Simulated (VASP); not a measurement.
# ScCd (Pm-3m) in VASP: single point with r2SCAN

Aim: the single point of ScCd with r2SCAN.

Everything below comes from runs of VASP 6.6.1. Logs are shortened: lines on timing, memory, paths and dates and some standing lists are left out, and cuts for length are marked.

## (1) The cell of the first run

Symmetry: Pm-3m, No. 221, cubic system. The conventional cell has a = 3.526 Å, b = 3.526 Å, c = 3.526 Å, α = 90.00°, β = 90.00°, γ = 90.00°. Sc (site symmetry m-3m) has 8 Cd at 3.05 Å and 6 Sc at 3.53 Å within 4.0 Å. Within 4.0 Å of Cd (site symmetry m-3m) lie 8 Sc at 3.05 Å and 6 Cd at 3.53 Å.

## (2) Single point, r2SCAN

The input, POSCAR:

```
ScCd
1.0
    3.5262555900      0.0000000000      0.0000000000
    0.0000000000      3.5262555900      0.0000000000
    0.0000000000      0.0000000000      3.5262555900
Sc Cd
1 1
Direct
    0.5000000000      0.5000000000      0.5000000000
    0.0000000000      0.0000000000      0.0000000000
```

The input, INCAR.step1:

```
SYSTEM = ScCd
PREC     = Accurate       ! precision mode
ENCUT    = 550            ! plane-wave cutoff, eV
ISMEAR   = 0              ! smearing method
SIGMA    = 0.1            ! smearing width, eV
LREAL    = .FALSE.        ! projectors in reciprocal space
LASPH    = .TRUE.         ! aspherical terms in the spheres
NELM     = 120            ! most SCF steps
NBANDS   = 18             ! bands
GGA      = PE             ! functional
ALGO     = Normal         ! electronic algorithm
EDIFF    = 1E-5           ! SCF threshold, eV
LWAVE    = .TRUE.         ! write WAVECAR
LCHARG   = .FALSE.        ! write CHGCAR
GGA_COMPAT= .FALSE.
```

The input, INCAR.step2:

```
SYSTEM = ScCd
PREC     = Accurate       ! precision mode
ENCUT    = 550            ! plane-wave cutoff, eV
EDIFF    = 1E-6           ! SCF threshold, eV
ISMEAR   = 0              ! smearing method
SIGMA    = 0.1            ! smearing width, eV
LREAL    = .FALSE.        ! projectors in reciprocal space
LASPH    = .TRUE.         ! aspherical terms in the spheres
NELM     = 120            ! most SCF steps
ALGO     = Normal         ! electronic algorithm
ISIF     = 2              ! what is computed and relaxed
LWAVE    = .FALSE.        ! write WAVECAR
LCHARG   = .FALSE.        ! write CHGCAR
METAGGA  = R2SCAN         ! meta-GGA
LMIXTAU  = .TRUE.       
NBANDS   = 18             ! bands
ISTART   = 1            
GGA_COMPAT= .FALSE.
```

The input, KPOINTS:

```
regular mesh
0
G
  6 6 6
  0 0 0
```

Potentials or basis: VASP PAW PBE potentials, release 64 (Sc_sv, Cd).

Launch:

```bash
> cat potpaw_PBE.64/Sc_sv/POTCAR potpaw_PBE.64/Cd/POTCAR > POTCAR
> cp INCAR.step1 INCAR
> mpirun -np 1 vasp_std > vasp.out
> cp INCAR.step2 INCAR
> mpirun -np 1 vasp_std > vasp.out
```

OUTCAR:

```text
SYSTEM = ScCd
   PREC = Accurate
   ENCUT = 550
   EDIFF = 1E-6
   ISMEAR = 0
   LREAL = .FALSE.
   LASPH = .TRUE.
   NELM = 120
   ISIF = 2
   METAGGA = R2SCAN
   ISTART = 1

 ion  position               nearest neighbor table
   1  0.500  0.500  0.500-   2 3.05   2 3.05   2 3.05   2 3.05   2 3.05   2 3.05   2 3.05   2 3.05

   2  0.000  0.000  0.000-   1 3.05   1 3.05   1 3.05   1 3.05   1 3.05   1 3.05   1 3.05   1 3.05

  LATTYP: Found a simple cubic cell.
 ALAT       =     3.5262555900

  Lattice vectors:

 A1 = (   3.5262555900,   0.0000000000,   0.0000000000)
 A2 = (   0.0000000000,   3.5262555900,   0.0000000000)
 A3 = (   0.0000000000,   0.0000000000,   3.5262555900)

Analysis of symmetry for initial positions (statically):
=====================================================================
 Subroutine PRICEL returns:
 Original cell was already a primitive cell.

 Routine SETGRP: Setting up the symmetry group for a
 simple cubic supercell.

 Subroutine GETGRP returns: Found 48 space group operations
 (whereof 48 operations were pure point group operations)
 out of a pool of 48 trial point group operations.

The static configuration has the point symmetry O_h .

Analysis of symmetry for dynamics (positions and initial velocities):
=====================================================================
 Subroutine PRICEL returns:
 Original cell was already a primitive cell.

 Routine SETGRP: Setting up the symmetry group for a
 simple cubic supercell.

 Subroutine GETGRP returns: Found 48 space group operations
 (whereof 48 operations were pure point group operations)
 out of a pool of 48 trial point group operations.

The dynamic configuration has the point symmetry O_h .

 Subroutine INISYM returns: Found 48 space group operations
 (whereof 48 operations are pure point group operations),
 and found     1 'primitive' translations

----------------------------------------------------------------------------------------

                                     Primitive cell

  volume of cell :      43.8471

  direct lattice vectors                    reciprocal lattice vectors
     3.526255590  0.000000000  0.000000000     0.283586931  0.000000000  0.000000000
     0.000000000  3.526255590  0.000000000     0.000000000  0.283586931  0.000000000
     0.000000000  0.000000000  3.526255590     0.000000000  0.000000000  0.283586931

  length of vectors
     3.526255590  3.526255590  3.526255590     0.283586931  0.283586931  0.283586931

  position of ions in fractional coordinates (direct lattice)
     0.500000000  0.500000000  0.500000000
     0.000000000  0.000000000  0.000000000

  ion indices of the primitive-cell ions
   primitive index   ion index
                 1           1
                 2           2

----------------------------------------------------------------------------------------

 KPOINTS: regular mesh

Automatic generation of k-mesh.
 Grid dimensions read from file:
 generate k-points for:    6    6    6

 Generating k-lattice:

  Cartesian coordinates                     Fractional coordinates (reciprocal lattice)
     0.047264488  0.000000000  0.000000000     0.166666667  0.000000000  0.000000000
     0.000000000  0.047264488  0.000000000     0.000000000  0.166666667  0.000000000
     0.000000000  0.000000000  0.047264488     0.000000000  0.000000000  0.166666667

  Length of vectors
     0.047264488  0.047264488  0.047264488

  Shift w.r.t. Gamma in fractional coordinates (k-lattice)
     0.000000000  0.000000000  0.000000000

 Subroutine IBZKPT returns following result:
 ===========================================

 Found     20 irreducible k-points:

 Following reciprocal coordinates:
            Coordinates               Weight
  0.000000  0.000000  0.000000      1.000000
  0.166667  0.000000  0.000000      6.000000
  0.333333  0.000000  0.000000      6.000000
  0.500000  0.000000  0.000000      3.000000
  0.166667  0.166667  0.000000     12.000000
  0.333333  0.166667  0.000000     24.000000
[... 12 lines left out ...]
  0.500000  0.500000  0.333333      6.000000
  0.500000  0.500000  0.500000      1.000000
   k-points           NKPTS =     20   k-points in BZ     NKDIM =     20   number of bands    NBANDS=     18
   number of dos      NEDOS =    301   number of ions     NIONS =      2
   total plane-waves  NPLWV =  21952
   dimension x,y,z NGX =    28 NGY =   28 NGZ =   28
   dimension x,y,z NGXF=    56 NGYF=   56 NGZF=   56
   ions per type =               1   1
   NGX,Y,Z   is equivalent  to a cutoff of  13.20, 13.20, 13.20 a.u.
   NGXF,Y,Z  is equivalent  to a cutoff of  26.40, 26.40, 26.40 a.u.
 SYSTEM =  ScCd
   PREC   = accura    normal or accurate (medium, high low for compatibility)
   ISTART =      1    job   : 0-new  1-cont  2-samecut
   ICHARG =      0    charge: 1-file 2-atom 10-const
   ISPIN  =      1    spin polarized calculation?
   LNONCOLLINEAR =      F non collinear calculations
   LSORBIT =      F    spin-orbit coupling
   LASPH  =      T    aspherical Exc in radial PAW
   ENCUT  =  550.0 eV  40.42 Ry    6.36 a.u.   6.74  6.74  6.74*2*pi/ulx,y,z
   NELM   =    120;   NELMIN=  2; NELMDL=  0     # of ELM steps
   EDIFF  = 0.1E-05   stopping-criterion for ELM
   LREAL  =      F    real-space projection
   EDIFFG = 0.1E-04   stopping-criterion for IOM
   NSW    =      0    number of steps for IOM
   IBRION =     -1    ionic relax: 0-MD 1-quasi-New 2-CG
   NFREE  =      0    steps in history (QN), initial steepest desc. (CG)
   ISIF   =      2    stress and relaxation
   ISYM   =      2    0-nonsym 1-usesym 2-fastsym
   POTIM  = 0.5000    time-step for ionic-motion
   TEBEG  =    0.0;   TEEND  =   0.0 temperature during run
   PSTRESS=    0.0 pullay stress
   NELECT =      23.0000    total number of electrons
   NUPDOWN=      -1.0000    fix difference up-down
   EMIN   =  10.00;   EMAX   =-10.00  energy-range for DOS
   EFERMI =   0.00;   METHOD = LEGACY
   ISMEAR =     0;   SIGMA  =   0.10  broadening in eV -4-tet -1-fermi 0-gaus
   EFERMI_NEDOS =   21; number of points for ismear=-14 and -15
   IALGO  =     38    algorithm
   IMIX   =      4    mixing-type and parameters
     AMIX     =   0.40;   BMIX     =  1.00
     AMIX_MAG =   1.60;   BMIX_MAG =  1.00
  volume/ion in A,a.u.               =      21.92       147.95
  Fermi-wavevector in a.u.,A,eV,Ry     =   1.320293  2.494992 23.717317  1.743174
  Thomas-Fermi vector in A             =   2.450130
   LORBIT       =      0    0 simple, 1 ext, 2 COOP (PROOUT), +10 PAW based schemes
   METAGGA = R2SCAN    functional components
   LHFCALC =     F    Hartree Fock is set to
   AEXX    =    0.0000 exact exchange contribution
   IVDW    =     0    specifies the selected vdW correction
   LEPSILON=     F    determine dielectric tensor
   LRPA    =     F    only Hartree local field effects (RPA)
 non-spin polarized calculation
 Gauss-broadening in eV      SIGMA  =   0.10
  energy-cutoff  :      550.00
  volume of cell :       43.85
 maximum number of plane-waves:      1328
 NGX is ok and might be reduce to    28
   NGX = 13   NGY = 13   NGZ = 13

 number of electron      23.0000006 magnetization

 Free energy of the ion-electron system (eV)
  ---------------------------------------------------
  ext. energy  EPLUGINS =         0.00000000
  ---------------------------------------------------
  free energy    TOTEN  =       -32.17206580 eV

  energy without entropy =      -32.16222605  energy(sigma->0) =      -32.16714592

 E-fermi :   3.7285     XC(G=0): -11.5175

 val. band max:        3.6653750524   @ k =   0.1667   0.1667   0.0000
 cond. band min:       3.7394933804   @ k =   0.1667   0.1667   0.1667
 fundamental gap:      0.0741183280
 Fermi energy:         3.7284807130

 k-point     1 :       0.0000    0.0000    0.0000
  band No.  band energies     occupation
      1     -48.5735      2.00000
      2     -26.1705      2.00000
      3     -26.1705      2.00000
      4     -26.1705      2.00000
      5      -5.5883      2.00000
      6      -5.5883      2.00000
[... 10 lines left out ...]
     17       8.8660      0.00000
     18       8.8660      0.00000

 k-point     2 :       0.1667    0.0000    0.0000
  band No.  band energies     occupation
      1     -48.5715      2.00000
      2     -26.1977      2.00000
      3     -26.1684      2.00000
      4     -26.1684      2.00000
      5      -5.5642      2.00000
      6      -5.4921      2.00000
[... 10 lines left out ...]
     17       9.8673      0.00000
     18       9.8673      0.00000

 k-point     3 :       0.3333    0.0000    0.0000
  band No.  band energies     occupation
      1     -48.5676      2.00000
      2     -26.2518      2.00000
      3     -26.1644      2.00000
      4     -26.1644      2.00000
      5      -5.5154      2.00000
      6      -5.3154      2.00000
[... 10 lines left out ...]
     17      11.9126      0.00000
     18      11.9126      0.00000

 k-point     4 :       0.5000    0.0000    0.0000
  band No.  band energies     occupation
      1     -48.5656      2.00000
      2     -26.2786      2.00000
      3     -26.1624      2.00000
      4     -26.1624      2.00000
      5      -5.4908      2.00000
      6      -5.2528      2.00000
[... 291 lines left out ...]
      4     -26.2300      2.00000
      5      -5.4871      2.00000
      6      -5.4280      2.00000
[... 10 lines left out ...]
     17       7.3497      0.00000
     18      10.2096      0.00000

 k-point    19 :       0.5000    0.5000    0.3333
  band No.  band energies     occupation
      1     -48.5524      2.00000
      2     -26.2550      2.00000
      3     -26.2550      2.00000
      4     -26.2275      2.00000
      5      -5.5102      2.00000
      6      -5.4346      2.00000
[... 10 lines left out ...]
     17       7.3265      0.00000
     18       8.8305      0.00000

 k-point    20 :       0.5000    0.5000    0.5000
  band No.  band energies     occupation
      1     -48.5505      2.00000
      2     -26.2525      2.00000
      3     -26.2525      2.00000
      4     -26.2525      2.00000
      5      -5.4767      2.00000
      6      -5.4767      2.00000
[... 10 lines left out ...]
     17       8.3529      0.00000
     18       8.3529      0.00000

------------------------ aborting loop because EDIFF is reached ----------------------------------------

  FORCE on cell =-STRESS in cart. coord.  units (eV):
  Direction    XX          YY          ZZ          XY          YZ          ZX
  --------------------------------------------------------------------------------------
  -------------------------------------------------------------------------------------
  Total       -0.0149639     -0.0149639     -0.0149639      0.0000000      0.0000000      0.0000000
  in kB       -0.5467804     -0.5467804     -0.5467804      0.0000000      0.0000000      0.0000000
  external PRESSURE =      -0.5467804 kB  Pullay stress =       0.0000000 kB

 VOLUME and BASIS-vectors are now :
 -----------------------------------------------------------------------------
  energy-cutoff  :      550.00
  volume of cell :       43.85
      direct lattice vectors                 reciprocal lattice vectors
     3.526255590  0.000000000  0.000000000     0.283586931  0.000000000  0.000000000
     0.000000000  3.526255590  0.000000000     0.000000000  0.283586931  0.000000000
     0.000000000  0.000000000  3.526255590     0.000000000  0.000000000  0.283586931

 POSITION                                       TOTAL-FORCE (eV/Angst)
 -----------------------------------------------------------------------------------
      1.76313      1.76313      1.76313         0.000000      0.000000      0.000000
      0.00000      0.00000      0.00000         0.000000      0.000000      0.000000
 -----------------------------------------------------------------------------------
    total drift:                                0.000000      0.000000      0.000000

  FREE ENERGIE OF THE ION-ELECTRON SYSTEM (eV)
  ---------------------------------------------------
  free  energy   TOTEN  =       -32.1720658047 eV

  energy  without entropy=      -32.1622260451  energy(sigma->0) =      -32.16714592
```

It took 97 s on 1 thread of Intel Xeon 8259CL, shared host; peak memory 0.17 GiB.

What came out:

| Item | Value |
| --- | --- |
| Free energy | -32.1721 eV |
| Pressure | -0.1 GPa |
| Band gap on the k mesh | zero (an odd number of electrons rules out a gap without spin polarisation) |

Levels at points of the mesh, in eV from the Fermi level:
| k point | band 7 | band 8 | band 9 | band 10 | band 11 | band 12 | band 13 | band 14 | band 15 | band 16 |
| --- | --- | --- | --- | --- | --- | --- | --- | --- | --- | --- |
| (0.00, 0.00, 0.00) | -8.85 | -8.85 | -8.85 | -7.85 | 0.18 | 0.18 | 2.53 | 2.53 | 2.53 | 5.14 |
| (0.50, 0.00, 0.00) | -8.98 | -8.96 | -8.81 | -4.57 | -3.89 | 0.23 | 1.01 | 1.01 | 2.46 | 3.33 |
| (0.50, 0.50, 0.00) | -9.03 | -9.03 | -8.56 | -3.31 | -1.05 | -1.05 | 0.27 | 1.93 | 1.93 | 3.12 |
| (0.50, 0.50, 0.50) | -9.21 | -8.55 | -8.55 | -1.68 | -1.68 | -1.68 | 1.39 | 3.17 | 3.17 | 4.62 |

Caveat: the PAW data sets were made with another functional, which shifts forces and pressure a little.

The gap in the log of VASP goes by the Fermi energy; the results here count the filled bands.